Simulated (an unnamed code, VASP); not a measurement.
# La8Sc8O23 (V_O hop (3.0 A)): VASP beside the unnamed code, part 2 of 2

One calculation is typed for both programs; each brings its own data sets. How far apart do they land? The unnamed-code run is a path of several images between two structures; VASP solves one of them, and the two are compared there.

VASP 6.6.1 and the unnamed code.

So far: Set-up; the unnamed code: path of images, PBE.

## (3) VASP: single point, PBE

Level of this step: PBE; plane waves and PAW (La, Sc_sv, O) (VASP).

The same cell, functional and mesh now go to VASP, with its own data sets.

Lines of VASP's logs that name or quote its potential files are left out.

Input file INCAR:

```
SYSTEM = La8Sc8O23
PREC = Accurate
ENCUT = 520
EDIFF = 1E-06
NELM = 200
ISMEAR = 0
SIGMA = 0.01
LREAL = Auto
ALGO = Normal
GGA = PE
NELECT = 312
NBANDS = 184
LASPH = .TRUE.
LORBIT = 11
LWAVE = .FALSE.
LCHARG = .FALSE.
ISIF = 2
GGA_COMPAT = .FALSE.
EFERMI = MIDGAP
LMAXMIX = 6
```

Input file POSCAR:

```
La8Sc8O23
1.0
    0.0000000000      8.1438334842      5.6978944059
    5.8349695487      0.0000000000      5.6978944059
    5.8349695487      8.1438334842      0.0000000000
La Sc O
8 8 23
Direct
    0.1615881015      0.8381784077      0.1029423563
    0.6532863785      0.3699552937      0.6002360591
    0.3513855104      0.1372699124      0.3895585439
    0.8581182956      0.6611450293      0.8884116436
    0.1480689957      0.3546926906      0.1128160045
    0.6388125577      0.8438893665      0.6073041537
    0.3344079552      0.6687684101      0.3965099856
    0.8484956353      0.1385126523      0.8962632707
    0.2508192945      0.7502629639      0.7479258316
    0.7777360162      0.2392017484      0.2310202429
    0.2313812728      0.2413893348      0.7734223023
    0.7489874490      0.7510057750      0.2502203584
    0.0026747057      0.4983393175      0.5030081534
    0.4985353891      0.0037106682      0.9937551284
    0.9848875471      0.0049381682      0.5025741634
    0.5080348121      0.4965731347      0.0016138697
    0.3138111121      0.5952499605      0.9360850234
    0.7866725412      0.1018093504      0.4545531075
    0.1046700621      0.3049700319      0.6501449783
    0.5891891041      0.8195625203      0.1584335004
    0.4056579563      0.1957938706      0.8387503459
    0.9119169635      0.6827842283      0.3400608697
    0.1791139314      0.9062101479      0.5652297505
    0.6948808169      0.4030512532      0.0621782527
    0.2011229681      0.5247469244      0.7366260680
    0.6631955474      0.0332524240      0.2852453822
    0.0329177608      0.1656708615      0.0316972637
    0.5289628657      0.6804900495      0.5288710176
    0.2773020911      0.5277268675      0.2754658417
    0.7766748785      0.0173005232      0.7811708246
    0.0239967456      0.2743320543      0.4236623338
    0.5200136571      0.7762069244      0.9254842185
    0.3325837227      0.9871687094      0.7062425274
    0.8020198873      0.4698123868      0.2475276036
    0.9739934870      0.8176938053      0.9723551252
    0.2245350621      0.9652890232      0.2327139726
    0.7301382127      0.4667598894      0.7283104434
    0.4643258162      0.2296347451      0.0760744767
    0.9721396619      0.7260780148      0.5764785687
```

Input file KPOINTS:

```
Automatic mesh
0
Gamma
1 1 1
0 0 0
```

Potentials, in the order of the species: La, Sc_sv and O (PBE family, release 64).

Run with:

```sh
$ mpirun -np 4 vasp_gam
```

Numbers of over 12 decimals in the logs are rounded to 6 here.

The program printed:

```text
[banner, memory and clock lines left out]
running    4 mpi-ranks, on    1 nodes
[...]
LDA part: xc-table for (Slater+PW92), standard interpolation
 POSCAR, INCAR and KPOINTS ok, starting setup
[...]
entering main loop
       N       E                     dE             d eps       ncg     rms          rms(c)
DAV:   1     0.857938395104E+04    0.85794E+04   -0.11463E+05   392   0.296E+03
DAV:   2     0.320857531914E+04   -0.53708E+04   -0.50782E+04   456   0.976E+02
DAV:   3     0.108553707131E+04   -0.21230E+04   -0.20044E+04   480   0.527E+02
DAV:   4     0.118240554073E+03   -0.96730E+03   -0.92559E+03   608   0.294E+02
DAV:   5    -0.321108779237E+03   -0.43935E+03   -0.42494E+03   696   0.169E+02BRMIX: very serious problems
 the old and the new charge density differ
 old charge density:   314.00000 new  312.00000
    0.430E+01
DAV:   6    -0.360867504044E+03   -0.39759E+02   -0.71995E+02   640   0.828E+01    0.254E+01
DAV:   7    -0.356488452984E+03    0.43791E+01   -0.25289E+02   616   0.462E+01    0.209E+01
DAV:   8    -0.352812508924E+03    0.36759E+01   -0.42469E+01   680   0.279E+01    0.110E+01
DAV:   9    -0.353411218649E+03   -0.59871E+00   -0.48015E+00   680   0.998E+00    0.792E+00
[...]
DAV:  21    -0.352525266479E+03   -0.63087E-06   -0.43036E-05   672   0.251E-02    0.863E-03
DAV:  22    -0.352525265835E+03    0.64427E-06   -0.15944E-05   488   0.153E-02    0.601E-03
DAV:  23    -0.352525265694E+03    0.14031E-06   -0.24025E-06   296   0.111E-02
   1 F= -.35252527E+03 E0= -.35252527E+03  d E =0.000000E+00
```

Hardware: 4 MPI ranks of Intel Xeon Platinum 8375C at 2.90GHz (Ice Lake), shared host.

Parts of OUTCAR (step 3):

```text
  Total      -15.6054335    -15.6905267    -11.8720420      0.6636255      0.3229601      0.2317876
  in kB      -46.1715601    -46.4233239    -35.1256310      1.9634588      0.9555371      0.6857864
  external PRESSURE =     -42.5735050 kB  Pullay stress =       0.0000000 kB

 POSITION                                       TOTAL-FORCE (eV/Angst)
 -----------------------------------------------------------------------------------
      5.49141      2.15429      5.69656         0.008853     -0.002067      0.000703
      5.66104     10.20848      5.83032         0.001313      0.002569     -0.002356
      3.07403      6.03412      2.78431         0.015185      0.002665     -0.022414
      9.04162     14.22345      8.65660        -0.001418     -0.008082      0.006495
      2.72790      2.12460      2.86468         0.015657      0.012059     -0.001383
      8.46767     10.14817      8.44828         0.008443     -0.002575      0.005508
      6.21587      5.95247      5.71599         0.013572     -0.005185      0.009095
      6.03789     14.20903      5.62387        -0.011050     -0.013360     -0.008242
      8.74189      8.13361      5.70406         0.010090     -0.006583      0.009399
      2.74373      8.21514      5.79440         0.045403     -0.011239     -0.033707
      5.92140      8.18295      2.69380        -0.040582     -0.011659      0.058990
      5.84212      8.13738      8.54680        -0.006017     -0.005569      0.015655
      5.84283      4.11820      2.85473        -0.010046     -0.002824     -0.004478
      5.82018     12.15297      2.86175         0.004534     -0.005936     -0.010345
[...]
-----------------------------------------------------------------------------------
    total drift:                               -0.005081      0.008297      0.003097

  FREE ENERGIE OF THE ION-ELECTRON SYSTEM (eV)
  ---------------------------------------------------
  free  energy   TOTEN  =      -352.5252656942 eV

  energy  without entropy=     -352.5252656942  energy(sigma->0) =     -352.52526569

[... 3 further parts left out ...]
[key lines of the parts left out:]
E-fermi :   6.3955
```

The cell is charged against a uniform background.

The run ends at a pressure of -4.26 GPa, with forces up to 0.078 eV/Å.

## (4) Comparison

Known differences besides the potentials themselves: fixed occupations in the unnamed code, narrow Gaussian smearing in VASP; the cutoff is 420 eV in the unnamed code and 520 eV in VASP (PREC = Accurate, projectors in real space). Total energies have different zeros and are not compared.

Forces on 7 of the 39 atoms, those with the largest forces and the largest differences (eV/Å; atoms numbered as in POSCAR):

| atom | unnamed code x, y, z | VASP x, y, z |
| --- | --- | --- |
| Sc10 | 0.002, 0.003, 0.000 | 0.045, -0.011, -0.034 |
| Sc11 | -0.009, 0.005, 0.005 | -0.041, -0.012, 0.059 |
| O18 | 0.002, 0.001, -0.004 | 0.026, 0.004, -0.050 |
| O27 | -0.002, 0.008, -0.013 | -0.030, 0.059, -0.042 |
| O30 | 0.002, 0.005, 0.004 | 0.020, 0.050, 0.027 |
| O31 | -0.002, -0.004, 0.007 | -0.014, -0.035, 0.040 |
| O39 | 0.001, 0.003, -0.010 | 0.017, 0.035, -0.035 |

The forces differ by 21 meV/Å r.m.s., where the r.m.s. force is 0.006 eV/Å in the unnamed code and 0.023 eV/Å in VASP: the atoms lie near their places of rest in the unnamed code, so a percentage would say little (all taken over all components). The cell carries a charge of +2 e against a uniform background, so its pressure also hangs on how the neutralising background is counted, and in a defect's cell a gap may be the spacing between its levels.

## (5) Outcome

| Item | Value |
| --- | --- |
| r.m.s. force difference (single point, PBE) | 21 meV/Å |

The r.m.s. force difference is 21 meV/Å (single point, PBE), beyond the 12 meV/Å picked in this series as the mark of a large difference. What causes the difference of the single point, PBE pair stays open here. Such differences can come from data sets, numerical settings and the points named under the comparisons, not from the functional's error against experiment.

[Lines on the potential files, build, host, timing and source positions are cut from VASP's logs without a mark.]

[Logs are printed without paths, hosts, clocks, repeated set-up lines and the standing remarks that a program may print on its own settings, such as how far it seeks lower states.]

[Hosts, paths, dates, database ids (printed as entryN), source tags and the programs' standing remarks are cut or masked in the printed files.]

[VASP runs that did not converge can be left out without a line of their own.]
